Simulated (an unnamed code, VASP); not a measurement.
## Two plane-wave programs on NaSe

```
Na Se
1.0
     0.00000    2.93550    2.93550
     2.93550    0.00000    2.93550
     2.93550    2.93550    0.00000
Na Se
1 1
Direct
  0.00000 0.00000 0.00000
  0.50000 0.50000 0.50000
```

Alike in both runs: functional PBEsol; k mesh 12 × 12 × 12; occupations gaussian, width 0.1 eV; collinear spin.

The unnamed code relaxed the structure, and its values are those at the end. VASP's run is a single point on that final structure, the one shown.

|  | VASP | unnamed code |
| --- | --- | --- |
| version | VASP 6.6.1 | unnamed code |
| potentials or method | VASP PAW PBE potentials, release 64 (Na_pv, Se), cutoff 520 eV | scalar-relativistic, plane waves, PAW |
| valence electrons in the cell | 13 | 25 |

VASP gave:

| Quantity | Value |
| --- | --- |
| gap on the k mesh at the Fermi level (eV) | none |
| pressure (GPa) | 0.1 |
| net moment per atom (μB) | 0.47 |
| size of the moment on the site where the two differ most (μB) | 0.57 |

Q: Which values does the unnamed code return?

A: gap on the k mesh at the Fermi level (eV): none; pressure (GPa): 0.0; net moment per atom (μB): 0.47; size of the moment on the site where the two differ most (μB): 0.70.

VASP's potentials were made for PBE, not for PBEsol. Site moments also hang on the region over which each program counts them. A gap of «none» marks a metal or a gap that the smearing closes. With one functional, cell and mesh, what is left measures potentials, basis and numerics. VASP's potentials hold 13 valence electrons a cell and the unnamed code's 25, so a difference there can come from the potentials and not from the codes.
